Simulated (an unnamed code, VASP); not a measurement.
# Sr3V2O8: VASP beside the unnamed code

One calculation is typed for both programs; each brings its own data sets. How far apart do they land? The cell is taken from a series of runs on this material, whose earlier steps may have relaxed, scaled, displaced or heated it; both programs get it as it stands.

Calculated with the unnamed code; plane waves, with VASP 6.6.1 beside it; BLYP with D3(BJ).

**1. Starting point**

Symmetry: R-3m, No. 166, trigonal system. The conventional cell has a = 5.621 Å, b = 5.621 Å, c = 20.100 Å, α = 90.00°, β = 90.00°, γ = 120.00°. Nearest to Sr lie 6 O at 2.62 Å. Nearest to Sr lie 10 O at 2.46 to 2.88 Å. V has 4 O at 1.62 to 1.66 Å nearest. Nearest to O lie 1 V at 1.62 Å and 1 Sr at 2.46 Å. Nearest to O lie 1 V at 1.66 Å and 4 Sr at 2.62 to 2.88 Å. Farther neighbours and most contacts between anions are not listed.

Coordinates:

```cif
data_structure
_symmetry_space_group_name_H-M 'P 1'
_symmetry_Int_Tables_number 1
_cell_length_a 7.4446
_cell_length_b 7.4446
_cell_length_c 7.4446
_cell_angle_alpha 44.364
_cell_angle_beta 44.364
_cell_angle_gamma 44.364
_cell_volume 183.35
loop_
_atom_site_label
_atom_site_type_symbol
_atom_site_fract_x
_atom_site_fract_y
_atom_site_fract_z
_atom_site_occupancy
Sr1 Sr 0.00000 0.00000 0.00000 1
Sr2 Sr 0.79750 0.79750 0.79750 1
Sr3 Sr 0.20250 0.20250 0.20250 1
V4 V 0.59450 0.59450 0.59450 1
V5 V 0.40550 0.40550 0.40550 1
O6 O 0.67490 0.67490 0.67490 1
O7 O 0.32510 0.32510 0.32510 1
O8 O 0.72740 0.24510 0.72740 1
O9 O 0.72740 0.72740 0.24510 1
O10 O 0.24510 0.72740 0.72740 1
O11 O 0.27260 0.75490 0.27260 1
O12 O 0.75490 0.27260 0.27260 1
O13 O 0.27260 0.27260 0.75490 1
```

**2. VASP: relaxation of cell and atoms, BLYP with D3(BJ)**

The relaxed volume is the usual yardstick between codes: in a stiff, nearly cubic crystal its relative difference is about their pressure difference at one cell divided by the bulk modulus.

Lines of VASP's logs that name or quote its potential files are left out.

INCAR

```
SYSTEM = Sr3V2O8
PREC = Accurate
ENCUT = 600
EDIFF = 1E-07
NELM = 120
ISMEAR = 0
SIGMA = 0.02
LREAL = .FALSE.
ALGO = Normal
GGA = B5
ALDAX = 1
AGGAX = 1
AGGAC = 1
ALDAC = 0
IVDW = 12
VDW_S6 = 1
VDW_S8 = 2.6996
VDW_A1 = 0.4298
VDW_A2 = 4.2359
NBANDS = 65
LASPH = .TRUE.
LORBIT = 11
LWAVE = .FALSE.
LCHARG = .FALSE.
ISIF = 3
IBRION = 2
NSW = 80
EDIFFG = -0.005
GGA_COMPAT = .FALSE.
NELMIN = 4
EFERMI = MIDGAP
KPAR = 4
```

POSCAR

```
Sr3V2O8
1.0
    2.8107000000      1.6227580000      6.6999000000
   -2.8107000000      1.6227580000      6.6999000000
    0.0000000000     -3.2455170000      6.6999000000
Sr V O
3 2 8
Direct
    0.0000000000      0.0000000000      0.9999998168
    0.7975000124      0.7975000124      0.7974998292
    0.2024999876      0.2024999876      0.2024998044
    0.5945000174      0.5945000174      0.5944998342
    0.4054999826      0.4054999826      0.4054997994
    0.6749000234      0.6749000234      0.6748998402
    0.3250999766      0.3250999766      0.3250997934
    0.7274000215      0.2450999555      0.7273998383
    0.7274000215      0.7274000215      0.2450997723
    0.2450999555      0.7274000215      0.7273998383
    0.2725999785      0.7549000445      0.2725997953
    0.7549000445      0.2725999785      0.2725997953
    0.2725999785      0.2725999785      0.7548998613
```

KPOINTS

```
Automatic mesh
0
Gamma
6 6 6
0 0 0
```

The projector-augmented-wave data sets are Sr_sv, V_sv and O (PBE family, release 64).

Command:

```sh
$ mpirun -np 4 vasp_std
```

Numbers of over 12 decimals in the logs are rounded to 6 here.

The log of the run:

```text
[banner, memory and clock lines left out]
running    4 mpi-ranks, on    1 nodes
 distrk:  each k-point on    1 cores,    4 groups
 distr:  one band on    1 cores,    1 groups

 POSCAR found type information on POSCAR SrV O
 POSCAR found :  3 types and      13 ions
|                                                                             |
|               ----> ADVICE to this user running VASP <----                  |
|                                                                             |
|     You enforced a specific xc type in the INCAR file but a different       |
|     [... a line on the potential file left out ...]
|     I HOPE YOU KNOW WHAT YOU ARE DOING!                                     |
|                                                                             |

 LDA part: xc-table for (Slater(with rela. corr.)+VWN5), standard interpolation
 POSCAR, INCAR and KPOINTS ok, starting setup
 FFT: planning ... GRIDC
 FFT: planning ... GRID_SOFT
 FFT: planning ... GRID
 WAVECAR not read
 entering main loop
       N       E                     dE             d eps       ncg     rms          rms(c)
DAV:   1     0.117580823356E+04    0.11758E+04   -0.62826E+04  4160   0.180E+03
DAV:   2    -0.259129038541E+02   -0.12017E+04   -0.11709E+04  5230   0.468E+02
DAV:   3    -0.119316734521E+03   -0.93404E+02   -0.92980E+02  5059   0.140E+02
DAV:   4    -0.121850079849E+03   -0.25333E+01   -0.25264E+01  6104   0.221E+01
DAV:   5    -0.121955488318E+03   -0.10541E+00   -0.10536E+00  6520   0.343E+00    0.910E+01
DAV:   6    -0.101128914957E+03    0.20827E+02   -0.20154E+02  6157   0.835E+01    0.359E+01
DAV:   7    -0.990344401618E+02    0.20945E+01   -0.12975E+02  5335   0.848E+01    0.453E+01
DAV:   8    -0.975641099993E+02    0.14703E+01   -0.22783E+01  5274   0.182E+01    0.271E+01
DAV:   9    -0.945669506493E+02    0.29972E+01   -0.82350E+00  5857   0.209E+01    0.355E+00
DAV:  10    -0.945706226314E+02   -0.36720E-02   -0.13495E+00  5160   0.482E+00    0.214E+00
DAV:  11    -0.945679096903E+02    0.27129E-02   -0.80792E-02  5567   0.138E+00    0.743E-01
DAV:  12    -0.945664121131E+02    0.14976E-02   -0.24880E-02  5560   0.846E-01    0.356E-01
DAV:  13    -0.945658022067E+02    0.60991E-03   -0.43840E-03  5206   0.428E-01    0.232E-01
DAV:  14    -0.945658942549E+02   -0.92048E-04   -0.87981E-04  5296   0.137E-01    0.203E-01
DAV:  15    -0.945659317795E+02   -0.37525E-04   -0.81628E-05  5760   0.571E-02    0.202E-01
DAV:  16    -0.945658903884E+02    0.41391E-04   -0.50874E-05  5128   0.596E-02    0.715E-02
DAV:  17    -0.945658818202E+02    0.85682E-05   -0.21079E-05  5144   0.220E-02    0.439E-02
DAV:  18    -0.945658803896E+02    0.14306E-05   -0.14091E-06  6031   0.707E-03    0.371E-02
DAV:  19    -0.945658782146E+02    0.21750E-05   -0.20217E-06  5232   0.120E-02    0.150E-02
DAV:  20    -0.945658778542E+02    0.36041E-06   -0.13730E-06  5374   0.824E-03    0.151E-03
DAV:  21    -0.945658778720E+02   -0.17777E-07   -0.12231E-07  3519   0.178E-03
   1 F= -.10078834E+03 E0= -.10078834E+03  d E =-.100788E+03
[... from here on, the cycles between the ionic steps are left out ...]
   7 F= -.10185768E+03 E0= -.10185768E+03  d E =-.389999E-01
   8 F= -.10188728E+03 E0= -.10188728E+03  d E =-.295930E-01
   9 F= -.10188752E+03 E0= -.10188752E+03  d E =-.298352E-01
  10 F= -.10188960E+03 E0= -.10188960E+03  d E =-.207960E-02
  11 F= -.10188960E+03 E0= -.10188960E+03  d E =-.208380E-02
  12 F= -.10189075E+03 E0= -.10189075E+03  d E =-.114217E-02
  13 F= -.10189075E+03 E0= -.10189075E+03  d E =-.114437E-02
  14 F= -.10189074E+03 E0= -.10189074E+03  d E =0.460740E-05
 trial-energy change:    0.000005  1 .order    0.000002   -0.000412    0.000416
 step:   0.2907(harm=  0.2938)  dis= 0.00055  next Energy=  -101.890849 (dE=-0.101E-03)
 bond charge predicted
       N       E                     dE             d eps       ncg     rms          rms(c)
DAV:   1    -0.957026379403E+02   -0.16367E-02   -0.16988E-02  4416   0.944E-01    0.125E-01
DAV:   2    -0.957026534918E+02   -0.15551E-04   -0.88524E-04  4273   0.168E-01    0.779E-02
DAV:   3    -0.957026242717E+02    0.29220E-04   -0.11279E-04  4718   0.604E-02    0.194E-02
DAV:   4    -0.957026198803E+02    0.43914E-05   -0.29946E-05  5872   0.297E-02    0.116E-02
DAV:   5    -0.957026200266E+02   -0.14628E-06   -0.62117E-06  4819   0.166E-02    0.112E-02
DAV:   6    -0.957026194666E+02    0.56001E-06   -0.13236E-06  5268   0.990E-03    0.376E-03
DAV:   7    -0.957026193292E+02    0.13736E-06   -0.67339E-07  4667   0.403E-03    0.162E-03
DAV:   8    -0.957026192711E+02    0.58122E-07   -0.11437E-07  2488   0.207E-03
  15 F= -.10189085E+03 E0= -.10189085E+03  d E =-.100974E-03
 curvature:  -0.19 expect dE=-0.185E-05 dE for cont linesearch -0.563E-07
 trial: gam=-0.00352 g(F)=  0.497E-05 g(S)=  0.480E-05 ort = 0.164E-04 (trialstep = 0.530E+00)
 search vector abs. value=  0.967E-05
 reached required accuracy - stopping structural energy minimisation
```

From OUTCAR (step 2):

```text
ion  position               nearest neighbor table
   1  0.000  0.000  1.000-   9 2.62  13 2.62  10 2.62   8 2.62  12 2.62  11 2.62   6 3.25   7 3.25
                             6 3.25   6 3.25   7 3.25   7 3.25   5 3.55   4 3.55   5 3.55   4 3.55
   2  0.798  0.798  0.797-   6 2.46   8 2.66  10 2.66   9 2.66  12 2.88  11 2.88  11 2.88  12 2.88
                            13 2.88  13 2.88   5 3.45   5 3.45   5 3.45   3 3.55   3 3.55   3 3.55
   3  0.202  0.202  0.202-   7 2.46  11 2.66  12 2.66  13 2.66   8 2.88  10 2.88   8 2.88  10 2.88
                             9 2.88   9 2.88   4 3.45   4 3.45   4 3.45   2 3.55   2 3.55   2 3.55
   4  0.595  0.595  0.594-   6 1.62   9 1.66   8 1.66  10 1.66   3 3.45   3 3.45   3 3.45   1 3.55
                             1 3.55   1 3.55
   5  0.405  0.405  0.405-   7 1.62  13 1.66  12 1.66  11 1.66   2 3.45   2 3.45   2 3.45   1 3.55
                             1 3.55   1 3.55
   6  0.675  0.675  0.675-   4 1.62   2 2.46   1 3.25   1 3.25   1 3.25
   7  0.325  0.325  0.325-   5 1.62   3 2.46   1 3.25   1 3.25   1 3.25
   8  0.727  0.245  0.727-   4 1.66   1 2.62   2 2.66   3 2.88   3 2.88
   9  0.727  0.727  0.245-   4 1.66   1 2.62   2 2.66   3 2.88   3 2.88
  10  0.245  0.727  0.727-   4 1.66   1 2.62   2 2.66   3 2.88   3 2.88
  11  0.273  0.755  0.273-   5 1.66   1 2.62   3 2.66   2 2.88   2 2.88
  12  0.755  0.273  0.273-   5 1.66   1 2.62   3 2.66   2 2.88   2 2.88
  13  0.273  0.273  0.755-   5 1.66   1 2.62   3 2.66   2 2.88   2 2.88

  LATTYP: Found a trigonal (rhomboedric) cell.
 ALAT       =     7.4445979090
 COS(alpha) =     0.7149136058

 Subroutine GETGRP returns: Found 12 space group operations
 (whereof 12 operations were pure point group operations)

The static configuration has the point symmetry D_3d.

 Found     32 irreducible k-points:

   k-points           NKPTS =     32   k-points in BZ     NKDIM =     32   number of bands    NBANDS=     65

   dimension x,y,z NGX =    60 NGY =   60 NGZ =   60
   dimension x,y,z NGXF=   120 NGYF=  120 NGZF=  120

   ENCUT  =  600.0 eV  44.10 Ry    6.64 a.u.  14.87 14.87 14.87*2*pi/ulx,y,z

   NELECT =     104.0000    total number of electrons

 k-points in reciprocal lattice and weights: Automatic mesh
   0.00000000  0.00000000  0.00000000       0.005
   0.16666667 -0.00000000 -0.00000000       0.028
   0.33333333 -0.00000000 -0.00000000       0.028
   0.50000000 -0.00000000 -0.00000000       0.014
   0.16666667  0.16666667 -0.00000000       0.028
   0.33333333  0.16666667 -0.00000000       0.056
   0.50000000  0.16666667 -0.00000000       0.056
  -0.33333333  0.16666667  0.00000000       0.056
  -0.16666667  0.16666667  0.00000000       0.028
[...]
-0.33333333  0.50000000  0.33333333       0.028
   0.50000000  0.50000000  0.50000000       0.005

 Edisp (eV)   -6.18974

 average (electrostatic) potential at core
       1 -36.5631       2 -36.5518       3 -36.5518       4 -77.8169       5 -77.8169
       6 -71.4126       7 -71.4127       8 -71.4719       9 -71.4719      10 -71.4719
      11 -71.4719      12 -71.4719      13 -71.4719

 E-fermi :   3.6884

 k-point     1 :       0.0000    0.0000    0.0000
  band No.  band energies     occupation
    ...
     48       1.4739      2.00000
     49       1.5970      2.00000
     50       1.5970      2.00000
     51       1.6741      2.00000
     52       1.9261      2.00000
     53       5.7126      0.00000
     54       5.7126      0.00000
     55       5.7165      0.00000
     56       5.7165      0.00000
     57       6.9381      0.00000
    ...

 k-point     2 :       0.1667   -0.0000   -0.0000
  band No.  band energies     occupation
    ...
     48       1.5164      2.00000
     49       1.5248      2.00000
     50       1.5700      2.00000
     51       1.6285      2.00000
     52       1.8124      2.00000
     53       5.6556      0.00000
     54       5.7367      0.00000
     55       5.7642      0.00000
     56       5.8074      0.00000
     57       7.0313      0.00000
    ...

 k-point     3 :       0.3333   -0.0000   -0.0000
  band No.  band energies     occupation
    ...
     48       1.4208      2.00000
     49       1.5067      2.00000
     50       1.5605      2.00000
     51       1.6199      2.00000
     52       1.6850      2.00000
     53       5.5219      0.00000
     54       5.8052      0.00000
     55       5.8649      0.00000
     56       5.9687      0.00000
     57       6.8862      0.00000
    ...

 Edisp (eV)   -6.18823

  Total       0.01962     0.01962     0.02287     0.00000    -0.00000     0.00000
  in kB       0.17063     0.17063     0.19890     0.00000    -0.00000     0.00000
  external pressure =        0.18 kB  Pullay stress =        0.00 kB

  energy-cutoff  :      600.00
  volume of cell :      184.25
      direct lattice vectors                 reciprocal lattice vectors
     2.811641936  1.623301826  6.728057638     0.177832032  0.102671376  0.049543774
    -2.811641936  1.623301826  6.728057638    -0.177832032  0.102671376  0.049543774
     0.000000000 -3.246604656  6.728057639     0.000000000 -0.205342752  0.049543759

 POSITION                                       TOTAL-FORCE (eV/Angst)
 -----------------------------------------------------------------------------------
      0.00000     -3.24660      6.72806         0.000000      0.000000     -0.000000
      0.00000     -0.00000     16.11117         0.000000      0.000000     -0.000447
      0.00000      0.00000      4.07300         0.000000     -0.000000      0.000447
      0.00000     -0.00000     11.99347         0.000000      0.000000     -0.001017
      0.00000      0.00000      8.19070         0.000000     -0.000000      0.001017
      0.00000     -0.00000     13.70535         0.000000      0.000000     -0.001963
      0.00000      0.00000      6.47882         0.000000     -0.000000      0.001963
      1.41015     -0.81415     11.40574        -0.002451      0.001415     -0.002733
      0.00000      1.62830     11.40574         0.000000     -0.002830     -0.002733
     -1.41015     -0.81415     11.40574         0.002451      0.001415     -0.002733
     -1.41015      0.81415      8.77843         0.002451     -0.001415      0.002733
      1.41015      0.81415      8.77843        -0.002451     -0.001415      0.002733
      0.00000     -1.62830      8.77843         0.000000      0.002830      0.002733
 -----------------------------------------------------------------------------------
    total drift:                               -0.000000     -0.008996      0.017958

  FREE ENERGIE OF THE ION-ELECTRON SYSTEM (eV)
  ---------------------------------------------------
  free  energy   TOTEN  =      -101.8908491231 eV

  energy  without entropy=     -101.8908491231  energy(sigma->0) =     -101.89084912

 reached required accuracy - stopping structural energy minimisation

 total charge
# of ion       s       p       d       tot
------------------------------------------
    1        1.993   5.799   0.172   7.964
    2        1.997   5.809   0.195   8.001
    3        1.997   5.809   0.195   8.001
    4        2.407   6.433   3.281  12.121
    5        2.407   6.433   3.281  12.121
    6        1.568   3.442   0.000   5.010
    7        1.568   3.442   0.000   5.010
    8        1.565   3.458   0.000   5.022
    9        1.565   3.458   0.000   5.022
   10        1.565   3.458   0.000   5.022
   11        1.565   3.458   0.000   5.022
   12        1.565   3.458   0.000   5.022
   13        1.565   3.458   0.000   5.022
--------------------------------------------------
tot         23.323  57.915   7.126  88.364

[... 3 further parts left out ...]
```

CONTCAR:

```
Sr3V2O8
   1.00000000000000
     2.8116419363369873    1.6233018257733829    6.7280576377993162
    -2.8116419363369873    1.6233018257733829    6.7280576377993162
     0.0000000000000000   -3.2466046557401009    6.7280576387247830
  Sr              V               O
     3     2     8
Direct
     0.0000000000000000    0.0000000000000000    0.9999998167999991
     0.7982083109256135    0.7982083109256135    0.7982081277250498
     0.2017916890743865    0.2017916890743865    0.2017915058749485
     0.5942016095712717    0.5942016095712717    0.5942014263437028
     0.4057983904287283    0.4057983904287283    0.4057982072562952
     0.6790146329919609    0.6790146329919609    0.6790144498940449
     0.3209853670080392    0.3209853670080392    0.3209851837059532
     0.7322632029196559    0.2307244627927544    0.7322630196340771
     0.7322632028379553    0.7322632028379553    0.2307242796067547
     0.2307244627927544    0.7322632029196559    0.7322630196340771
     0.2677367970803439    0.7692755372072456    0.2677366139659282
     0.7692755372072456    0.2677367970803440    0.2677366139659282
     0.2677367971620445    0.2677367971620445    0.7692753539932434
```

This run has no spin polarisation, so a moment on V, if there is one, isn't seen. The gap is read on the k-mesh alone, so it is an upper bound where the band edges lie off the mesh. The run keeps the 12 symmetry operations of its start, so it cannot find a distortion of lower symmetry.

[end of part 1 of 2]

[Lines on the potential files, build, host, timing and source positions are cut from VASP's logs without a mark.]

[Logs are printed without paths, hosts, clocks, repeated set-up lines and the standing remarks that a program may print on its own settings, such as how far it seeks lower states.]

[Hosts, paths, dates, database ids (printed as entryN), source tags and the programs' standing remarks are cut or masked in the printed files.]

[VASP runs that did not converge can be left out without a line of their own.]
